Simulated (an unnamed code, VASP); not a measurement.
# Bi in two plane-wave programs, part 2 of 2

Wanted: the spread between two codes on one cell, functional and k mesh.

VASP 6.6.1 and the unnamed code.

So far: The starting structure; VASP: single point, PBE with D3(BJ).

### Step 3. The unnamed code: single point, PBE with D3(BJ)

Level of this step: the unnamed code beside VASP: Kohn-Sham DFT, plane waves, PBE with D3(BJ) (unnamed code).

The unnamed code runs on its default PAW (the set named soft_2) files.

The same cell, functional, mesh and smearing now go to the unnamed code, which takes its cutoff from its data sets.

Contents of input.yaml:

```yaml
crystal:
  lattice:
    - [9.4916425099, 0.0, 0.0]
    - [0.3912303335, 6.5601728912, 0.0]
    - [0.0, 0.0, 23.1515993567]
  atoms:
    - { symbol: Bi, position: [0.01611, 0.26611, 0.36800913] }
    - { symbol: Bi, position: [0.51611, 0.26611, 0.36800913] }
    - { symbol: Bi, position: [0.98389, 0.73389, 0.36800913] }
    - { symbol: Bi, position: [0.48389, 0.73389, 0.36800913] }
    - { symbol: Bi, position: [0.7395683447, 0.7590373162, 0.4618033382] }
    - { symbol: Bi, position: [0.2395683447, 0.7590373162, 0.4618033382] }
    - { symbol: Bi, position: [0.7604316553, 0.2409626838, 0.4618033382] }
    - { symbol: Bi, position: [0.2604316553, 0.2409626838, 0.4618033382] }
    - { symbol: Bi, position: [0.5076601605, 0.2809886151, 0.5577384396] }
    - { symbol: Bi, position: [0.0076601605, 0.2809886151, 0.5577384396] }
    - { symbol: Bi, position: [0.4923398395, 0.7190113849, 0.5577384396] }
    - { symbol: Bi, position: [0.9923398395, 0.7190113849, 0.5577384396] }
hamiltonian:
  xc: pbe
  pseudopotentials: { kind: paw }
  dispersion: d3bj
kpoints:
  mp_grid: { grid: [2, 3, 1] }
scf:
  occupations: { method: gaussian, width: 0.1 }
  n_extra_bands: 7
efield:
  axis: 3
  dipole_correction: true
  ramp_width: 0.04
output:
  forces: true
  eigenvalues: true
```

Command:

```
$ dft run input.yaml --threads 4 --pin off --max-ram 9216MiB --backend cpu --events-out ev --progress --plain --runs-dir out
```

Numbers of over 12 decimals in the logs are rounded to 6 here.

Log:

```text
scf.n_extra_bands = 7 over 90 filled bands (N_el = 180.0): the run solves 97 bands
Engine: dft, aarch64-unknown-linux-gnu
Pseudopotentials: kind: paw
Pseudopotential: Bi, paw, valence charge 15, recommended cutoff 420 eV (normal), Bi.paw
Functional definition: PBE
  parameter kappa = 0.804
  parameter beta = 0.066725
  exchange = pbe_x(kappa = kappa, mu = beta*pi^2/3)
  correlation = pbe_c(beta = beta)
Crystal: 12 atoms, lattice volume = 1441.576 Å³
Basis set: ecut = 420 eV, 28117 PW (Γ), exchange–correlation on 128×90×320 points (8 copies of the dense FFT grid, shifted against one another)
Bands: 97, of which v1, the nominal top of the filled ones, is band 90 counted from 1 (89 counted from 0)
Symmetry: 4 space group operations
Space group: P2 (ITA 3), of the structure as read, at distance tolerance 1.1e-4 Å
k-points: 4 of 6
Non-local potential: Bi, projectors of the file, l = 0: 2, l = 1: 2, l = 2: 2, l = 3: 2
PAW form: soft (Blöchl's): semilocal exchange-correlation on the pseudo side does not see the compensation charge
PAW one-centre angular grid: Bi, 590 points (default); XC on 64 Gauss nodes
Initial density: superposition of atomic densities (neutral atoms: chi_scale 0, normalization atom), corrected by the library's trained network
Initial wavefunctions: pseudopotential atomic-orbital guess
Functional: x = pbe(κ = 0.804, μ = 0.219515), c = pbe(β = 0.066725)
SCF iter   1: F=—  HF=-148759.015743 eV  |F-HF|=—  |Δ(HF+E_count)|=         —  Δρ=1.28e-3  dr2=7.91e-2  ethr=1.77e-3  p=0.009 e·Å  D=1.14e-3 V/Å  ΔV_dip=-0.03 eV  dr2_dipole=1.58e-5  V_vac-E_F(+/−)=4.36/4.39 eV  ⟨swp⟩=7.8  Hψ=1620  notcnv=0
efield: sawtooth ramp at fractional position 0.9429 (placed from the atoms, in the widest stretch of the axis that holds none; the zero of the levels goes with the place), width 0.0400; the density the first Hamiltonian is built on has a dipole p = 0.009 e·Å; the dipole correction subtracts the counter field D = 1.14e-3 V/Å, which shifts the + side's vacuum level by -0.03 eV against the − side's; the planar-averaged density in the ramp window peaks in size at 2.7e-6 e/Å³
preconditioner: auto → LDOS  [insulator: Δε(μ)=0.267 eV  Ē_g=6.255 eV  σ=0.100 eV  W_gap=0.94  n_scr=166 (ndim 8)  ℏωp=7.6 eV  f_vac=0.641  D(μ)=1.52/eV (n_scr^D=2)  ε∞_Penn≈2.5  β→1.0]
SCF iter   2: F=—  HF=-148759.021183 eV  |F-HF|=—  |Δ(HF+E_count)|=   5.44e-3  Δρ=1.07e-3  dr2=5.05e-2  ethr=4.40e-5  p=-0.001 e·Å  D=-1.77e-4 V/Å  ΔV_dip=0.00 eV  dr2_dipole=9.07e-6  V_vac-E_F(+/−)=4.20/4.19 eV  ⟨swp⟩=3.0  Hψ=874  notcnv=0  defer=5
SCF iter   3: F=—  HF=-148759.009297 eV  |F-HF|=—  |Δ(HF+E_count)|=   1.19e-2  Δρ=3.35e-4  dr2=4.05e-3  ethr=2.81e-5  p=-0.001 e·Å  D=-1.46e-4 V/Å  ΔV_dip=0.00 eV  dr2_dipole=1.22e-7  V_vac-E_F(+/−)=4.23/4.23 eV  ⟨swp⟩=2.5  Hψ=745  notcnv=0  defer=5
SCF iter   4: F=—  HF=-148759.008643 eV  |F-HF|=—  |Δ(HF+E_count)|=   6.54e-4  Δρ=6.91e-5  dr2=1.28e-4  ethr=2.25e-6  p=-0.002 e·Å  D=-2.09e-4 V/Å  ΔV_dip=0.00 eV  dr2_dipole=1.35e-6  V_vac-E_F(+/−)=4.22/4.22 eV  ⟨swp⟩=2.0  Hψ=742  notcnv=0  defer=5
SCF iter   5: F=—  HF=-148759.008704 eV  |F-HF|=—  |Δ(HF+E_count)|=   6.06e-5  Δρ=2.16e-5  dr2=1.24e-5  ethr=7.11e-8  p=-0.002 e·Å  D=-2.93e-4 V/Å  ΔV_dip=0.01 eV  dr2_dipole=2.24e-7  V_vac-E_F(+/−)=4.22/4.21 eV  ⟨swp⟩=2.2  Hψ=739  notcnv=0  defer=5
SCF iter   6: F=—  HF=-148759.008738 eV  |F-HF|=—  |Δ(HF+E_count)|=   3.44e-5  Δρ=4.68e-6  dr2=4.75e-7  ethr=6.89e-9  p=-0.002 e·Å  D=-2.92e-4 V/Å  ΔV_dip=0.01 eV  dr2_dipole=5.34e-9  V_vac-E_F(+/−)=4.22/4.21 eV  ⟨swp⟩=2.0  Hψ=738  notcnv=0  defer=4
SCF iter   7: F=-148759.008739 eV  HF=-148759.008739 eV  |F-HF|=1.13e-7  |Δ(HF+E_count)|=   7.06e-7  Δρ=1.68e-6  dr2=4.13e-8  ethr=5.56e-11  p=-0.002 e·Å  D=-2.93e-4 V/Å  ΔV_dip=0.01 eV  dr2_dipole=4.82e-11  V_vac-E_F(+/−)=4.22/4.21 eV  ⟨swp⟩=13.8  Hψ=2010  notcnv=0
SCF 1 converged in 7 iterations: F = -148759.008739 eV  dr2 = 4.13e-8
  greatest PAW one-centre occupation: 0.988 electrons in one spin orbital (limit 2), on the Bi atom at site 7 (counted from 0), in its partial waves of l = 2
SCF converged after 7 iterations
Free energy (F): -148759.008739 eV
Harris-Foulkes:  -148759.008739 eV  (|F-HF|=1.13e-7)
Internal energy: -148758.996869 eV  (E = F + TS)
E sigma→0 (E₀):  -148759.002804 eV
Entropy (-TS):   -0.011870 eV (-0.989 meV/atom)
Fermi energy:    -0.166397 eV
Dipole field:    D = -0.000290 V/Å  (p = -0.002310 e·Å, saw-weighted, corrected)
Work function:   Φ+ = 4.2186 eV   Φ− = 4.2119 eV
Levels:          The Fermi level and band energies are counted from a zero that moves with the ramp; work functions are not
--- Per-component energies (eV) ---
  E_band       = -3048.115005
  E_kinetic    = 3619.612503
  E_local      = -114320.716618  (includes V_loc(G=0)·N_el)
  E_nonlocal   = 6712.857717
  E_hartree    = 53046.300389
  E_xc         = -1805.820067
  E_vxc        = -1718.029433  (∫ρ·V_xc dr)
  E_paw        = -127959.243921  (= ΣΔE_a)
  E_vpaw       = -3434.453024  (= ΣTr[D̂ρ^β])
  E_aug_tail   = -0.005211  (compensation charges beyond the density's cutoff)
  E_efield     = 0.000000  (sawtooth field / dipole correction)
  E_vefield    = -0.000431  (∫n·V_field dr)
  E_ewald      = 31951.499387
  E_disp       = -3.481048  (pairwise vdW)
  E_smearing   = -0.011870  (= −TS)
  E_closure    = -0.000000  (closes the sum)
  Σ components = -148759.008739   (vs F -148759.008739, Δ=0.00e0)
--- Forces (eV/Å), atoms counted from 1 ---
  atom   1  Bi    -0.28866939     0.61653326     0.00136146
  atom   2  Bi    -0.28866939     0.61653326     0.00136146
  atom   3  Bi     0.28866939    -0.61653326     0.00136146
  atom   4  Bi     0.28866939    -0.61653326     0.00136146
  atom   5  Bi    -0.00188434     0.01013777     0.00642590
  atom   6  Bi    -0.00188434     0.01013777     0.00642590
  atom   7  Bi     0.00188434    -0.01013777     0.00642590
  atom   8  Bi     0.00188434    -0.01013777     0.00642590
  atom   9  Bi    -0.00760679     0.01234824    -0.00778189
  atom  10  Bi    -0.00760679     0.01234824    -0.00778189
  atom  11  Bi     0.00760679    -0.01234824    -0.00778189
  atom  12  Bi     0.00760679    -0.01234824    -0.00778189
  max |Σ_I F_I| component: 2.19e-5 eV/Å
--- Band table (eV) ---
  k-point 0: bands = [... 86 lower, -0.9769, -0.9079, -0.7484, -0.4685, 0.4777, 0.5758, 0.6732, 1.0652, ... 3 higher]
  k-point 1: bands = [... 86 lower, -0.9368, -0.6151, -0.5000, -0.3666, -0.0492, -0.0042, 0.5422, 0.6117, ... 3 higher]
  k-point 2: bands = [... 86 lower, -1.2103, -1.2103, -0.7173, -0.7173, 0.8093, 0.8093, 1.0930, 1.0930, ... 3 higher]
  k-point 3: bands = [... 86 lower, -0.8283, -0.8105, -0.4703, -0.2780, 0.2079, 0.2600, 0.5730, 0.6661, ... 3 higher]
```

The job ended after 22 s (4 threads of Arm Neoverse N1, shared host; peak memory 2.4 GiB; 69 s of CPU time).

### Step 4. Side by side

Known differences besides the PAW data sets themselves: the cutoff is 420 eV in the unnamed code and 400 eV in VASP (PREC = Normal, projectors in real space); VASP leaves aspherical gradient terms in its spheres out (LASPH is not set), the unnamed code keeps them. Total energies have different zeros and are not compared.

Compared:

| quantity | unnamed code | VASP | difference |
| --- | --- | --- | --- |
| gap on the k mesh (eV) | 0.229 | 0.225 | +0.004 |

Forces on 10 of the 12 atoms, picked by the larger force of the two programs (eV/Å; atoms numbered as in POSCAR):

| atom | unnamed code x, y, z | VASP x, y, z |
| --- | --- | --- |
| Bi1 | -0.289, 0.617, 0.001 | -0.293, 0.606, -0.002 |
| Bi2 | -0.289, 0.617, 0.001 | -0.293, 0.606, -0.002 |
| Bi3 | 0.289, -0.617, 0.001 | 0.293, -0.606, -0.002 |
| Bi4 | 0.289, -0.617, 0.001 | 0.293, -0.606, -0.002 |
| Bi5 | -0.002, 0.010, 0.006 | -0.010, -0.005, 0.016 |
| Bi6 | -0.002, 0.010, 0.006 | -0.010, -0.005, 0.016 |
| Bi7 | 0.002, -0.010, 0.006 | 0.010, 0.005, 0.016 |
| Bi8 | 0.002, -0.010, 0.006 | 0.010, 0.005, 0.016 |
| Bi11 | 0.008, -0.012, -0.008 | 0.005, 0.001, -0.014 |
| Bi12 | 0.008, -0.012, -0.008 | 0.005, 0.001, -0.014 |

The forces differ by 9.0 meV/Å r.m.s., which is 4.0 % of the r.m.s. force of 0.22 eV/Å (both taken over all components).

### Step 5. Summary of results

| Property | Result |
| --- | --- |
| r.m.s. force difference (single point, PBE with D3(BJ)) | 4.0 % of the r.m.s. force |

The r.m.s. force difference is 4.0 % of the r.m.s. force (single point, PBE with D3(BJ)), beyond the 3 % picked in this series as the mark of a large difference. Differences of this kind measure data sets and numerical settings, not the functional's error against experiment.

[Lines on the potential files, build, host, timing and source positions are cut from VASP's logs without a mark.]

[Logs are printed without paths, hosts, clocks, repeated set-up lines and the standing remarks that a program may print on its own settings, such as how far it seeks lower states.]

[Hosts, paths, dates, database ids (printed as entryN), source tags and the programs' standing remarks are cut or masked in the printed files.]
